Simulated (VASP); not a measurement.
# ErCl (Fm-3m) in VASP: further runs, part 2 of 2

VASP 6.6.1. The steps go on from the part before.

## Step 4: Relaxation of cell and atoms, PBE

This run uses another cell than the first one, of 29.93 Å³/atom.

The input, INCAR:

```
PREC = Accurate ; ENCUT = 500
EDIFF = 1E-7 ; ISMEAR = 0
SIGMA = 0.1 ; LREAL = F
LASPH = T ; NELM = 200
ALGO = Normal ; ISIF = 3
LWAVE = F ; LCHARG = F
GGA = PE ; IBRION = 2
NSW = 90 ; EDIFFG = -0.04
GGA_COMPAT = F ; NELMIN = 4
LMAXMIX = 6
```

The input, KPOINTS:

```
Automatic mesh
0
Gamma
  6 6 6
```

The input, POSCAR:

```
ErCl
1.0
    0.0000000000      3.1048159700      3.1048159700
    3.1048159700      0.0000000000      3.1048159700
    3.1048159700      3.1048159700      0.0000000000
Er Cl
1 1
Direct
    0.0000000000      0.0000000000      0.0000000000
    0.5000000000      0.5000000000      0.5000000000
```

Run with:

```bash
> cat potpaw_PBE.64/Er_3/POTCAR potpaw_PBE.64/Cl/POTCAR > POTCAR
> mpirun -np 1 vasp_std > vasp.out
```

Run time: 24 s. Hardware: 1 thread of Intel Xeon Platinum 8488C (Sapphire Rapids), shared host; peak memory 0.19 GiB.

The run converged. Its results:

```
Free energy                           : -8.0552 eV
Relaxed volume                        : 21.19 Å³/atom
Relaxed cell                          : a = 3.913 Å, b = 3.913 Å, c = 3.913 Å, α = 60.00°, β = 60.00°, γ = 60.00°
Space group after relaxing (to 0.1 Å) : Fm-3m (No. 225)
Energy gained by relaxing             : 278.2 meV/atom
Ionic steps                           : 3
Pressure after relaxing               : 0.1 GPa
Band gap on the k mesh                : zero (bands 8 and 9 overlap by 1.79 eV)
```

The path:
```tsv
step	energy change (eV)	largest force (eV/Å)	pressure (GPa)	volume (Å³)
1	0.0000	0.0000	-8.14	59.86
2	-0.4717	0.0000	-3.83	47.62
3	-0.5564	0.0000	0.12	42.37
```

Final structure:
```
Er Cl
1.0
     0.00000    2.76707    2.76707
     2.76707    0.00000    2.76707
     2.76707    2.76707    0.00000
Er Cl
1 1
Direct
  0.00000 0.00000 0.00000
  0.50000 0.50000 0.50000
```

Levels at points of the mesh, in eV from the Fermi level:
| k point | band 5 | band 6 | band 7 | band 8 | band 9 | band 10 | band 11 | band 12 |
| --- | --- | --- | --- | --- | --- | --- | --- | --- |
| (0.00, 0.00, 0.00) | -6.81 | -6.81 | -6.81 | -1.83 | -0.60 | -0.60 | -0.60 | 0.28 |
| (0.50, 0.00, 0.00) | -9.33 | -7.89 | -7.89 | 0.91 | 1.30 | 2.31 | 2.31 | 5.04 |
| (0.50, 0.50, 0.00) | -8.10 | -7.23 | -7.23 | -2.79 | 1.17 | 1.58 | 3.00 | 3.63 |

Caveat: the volume moved by over 15 % at a fixed basis, so the end points are rough; spin-orbit coupling is left out, which moves the levels of the heavy elements; the 4f electrons are frozen in the core, so they carry no moment and show no levels; the run has no spin polarisation. Spin polarisation is off, so any magnetic state and its effect on volume and gap are missing.

## Step 5: Single point, PBE

This run uses another cell than the first one, of 20.98 Å³/atom.

The input, INCAR:

```
SYSTEM = ErCl
PREC     = Accurate       ! precision mode
ENCUT    = 500            ! plane-wave cutoff, eV
EDIFF    = 1E-6           ! SCF threshold, eV
ISMEAR   = 0              ! smearing method
SIGMA    = 0.1            ! smearing width, eV
LREAL    = .False.        ! projectors in reciprocal space
LASPH    = .True.         ! aspherical terms in the spheres
NELM     = 200            ! most SCF steps
ALGO     = Normal         ! electronic algorithm
ISIF     = 2              ! what is computed and relaxed
LWAVE    = .False.        ! write WAVECAR
LCHARG   = .False.        ! write CHGCAR
GGA      = PE             ! functional
NBANDS   = 15             ! bands
GGA_COMPAT= .False.      
LMAXMIX  = 6              ! l up to which the mixer works
```

The input, KPOINTS:

```
regular mesh
0
Gamma
  18 18 18
  0 0 0
```

The input, POSCAR:

```
ErCl
1.0
    0.0000000000      2.7579371278      2.7579371278
    2.7579371278      0.0000000000      2.7579371278
    2.7579371278      2.7579371278      0.0000000000
Er Cl
1 1
Direct
    0.0000000000      0.0000000000      0.0000000000
    0.5000000000      0.5000000000      0.5000000000
```

Run with:

```bash
> cat potpaw_PBE.64/Er_3/POTCAR potpaw_PBE.64/Cl/POTCAR > POTCAR
> mpirun -np 1 vasp_std > vasp.out
```

It took 52 s on 1 thread of Intel Xeon Platinum 8488C (Sapphire Rapids), shared host; peak memory 0.25 GiB.

The run converged. Its results:

```yaml
Free_energy: -8.1180 eV
Pressure: 0.3 GPa
Band_gap_on_the_k_mesh: zero (bands 8 and 9 overlap by 1.93 eV)
```

Levels at points of the mesh, in eV from the Fermi level:
```
           k point  band 5  band 6  band 7  band 8  band 9  band 10  band 11  band 12
(0.00, 0.00, 0.00)   -6.82   -6.82   -6.82   -1.79   -0.62    -0.62    -0.62     0.27
(0.50, 0.00, 0.00)   -9.38   -7.93   -7.93    0.93    1.32     2.34     2.34     5.11
(0.50, 0.50, 0.00)   -8.12   -7.25   -7.25   -2.83    1.21     1.58     3.04     3.66
```

Caveat: spin-orbit coupling is left out, which moves the levels of the heavy elements; the 4f electrons are frozen in the core, so they carry no moment and show no levels; the run has no spin polarisation. With open d or f shells a metallic result of PBE can be an artefact of self-interaction; +U or a hybrid may open a gap.

## Step 6: Relaxation of cell and atoms, PBE

The input, INCAR:

```
PREC = Accurate
ENCUT = 500
EDIFF = 1E-7
ISMEAR = 0
SIGMA = 0.1
LREAL = F
LASPH = T
NELM = 200
ALGO = Normal
ISIF = 3
LWAVE = F
LCHARG = F
GGA = PE
IBRION = 2
NSW = 100
EDIFFG = -0.01
GGA_COMPAT = F
NELMIN = 4
LMAXMIX = 6
```

The input, KPOINTS:

```
Automatic mesh
0
Gamma
  18 18 18
```

The input, POSCAR:

```
ErCl
1.0
    0.0000000000      2.7656275464      2.7656275464
    2.7656275464      0.0000000000      2.7656275464
    2.7656275464      2.7656275464      0.0000000000
Er Cl
1 1
Direct
    0.0000000000      0.0000000000      0.0000000000
    0.5000000000      0.5000000000      0.5000000000
```

Potentials or basis: VASP PAW PBE potentials, release 64 (Er_3, Cl), 4f in core.

Run with:

```bash
> cat potpaw_PBE.64/Er_3/POTCAR potpaw_PBE.64/Cl/POTCAR > POTCAR
> mpirun -np 1 vasp_std > vasp.out
```

Run time: 2.1 min. Hardware: 1 thread of Intel Xeon Platinum 8488C (Sapphire Rapids), shared host; peak memory 0.25 GiB.

The run converged. Its results:

| Item | Value |
| --- | --- |
| Free energy | -8.1185 eV |
| Relaxed volume | 21.10 Å³/atom |
| Relaxed cell | a = 3.908 Å, b = 3.908 Å, c = 3.908 Å, α = 60.00°, β = 60.00°, γ = 60.00° |
| Space group after relaxing (to 0.1 Å) | Fm-3m (No. 225) |
| Energy gained by relaxing | 0.0 meV/atom |
| Ionic steps | 2 |
| Pressure after relaxing | 0.0 GPa |
| Band gap on the k mesh | zero (bands 8 and 9 overlap by 1.91 eV) |

Final structure:
```
Er Cl
1.0
     0.00000    2.76334    2.76334
     2.76334    0.00000    2.76334
     2.76334    2.76334    0.00000
Er Cl
1 1
Direct
  0.00000 0.00000 0.00000
  0.50000 0.50000 0.50000
```

Levels at points of the mesh, in eV from the Fermi level:
```
           k point  band 4  band 5  band 6  band 7  band 8  band 9  band 10  band 11  band 12
(0.00, 0.00, 0.00)  -19.68   -6.81   -6.81   -6.81   -1.81   -0.61    -0.61    -0.61     0.28
(0.50, 0.00, 0.00)  -18.88   -9.35   -7.90   -7.90    0.92    1.31     2.32     2.32     5.08
(0.50, 0.50, 0.00)  -19.32   -8.11   -7.24   -7.24   -2.81    1.19     1.58     3.02     3.64
```

Caveat: spin-orbit coupling is left out, which moves the levels of the heavy elements; the 4f electrons are frozen in the core, so they carry no moment and show no levels; the run has no spin polarisation. Spin polarisation is off, so any magnetic state and its effect on volume and gap are missing.

## Step 7: The runs side by side

```tsv
task	cell	k mesh	gap on the mesh (eV)	pressure (GPa)	relaxed volume (Å³/atom)
single point	a = 3.911 Å, angles 60.0°, 2 atoms	6 × 6 × 6	none	0.1	-
single point	a = 4.391 Å, angles 60.0°, 2 atoms	6 × 6 × 6	none	-8.1	-
relaxation of cell and atoms	relaxed from a = 4.391 Å, angles 60.0°, 2 atoms	6 × 6 × 6	none	0.1	21.19
single point	a = 3.900 Å, angles 60.0°, 2 atoms	18 × 18 × 18	none	0.3	-
relaxation of cell and atoms	relaxed from a = 3.911 Å, angles 60.0°, 2 atoms	18 × 18 × 18	none	0.0	21.10
```

Alike in all rows: level PBE; potentials or basis VASP PAW PBE potentials, release 64 (Er_3, Cl), 4f in core; no spin polarisation; cutoff (eV) 500; smearing gaussian 0.1 eV.

Caveats: spin-orbit coupling is left out, which moves the levels of the heavy elements; the 4f electrons are frozen in the core, so they carry no moment and show no levels; the run has no spin polarisation; the cell stands under tension (at least some runs); the volume moved by over 15 % at a fixed basis, so the end points are rough (at least some runs).

Absolute energies hang on the potentials; compare differences alone.
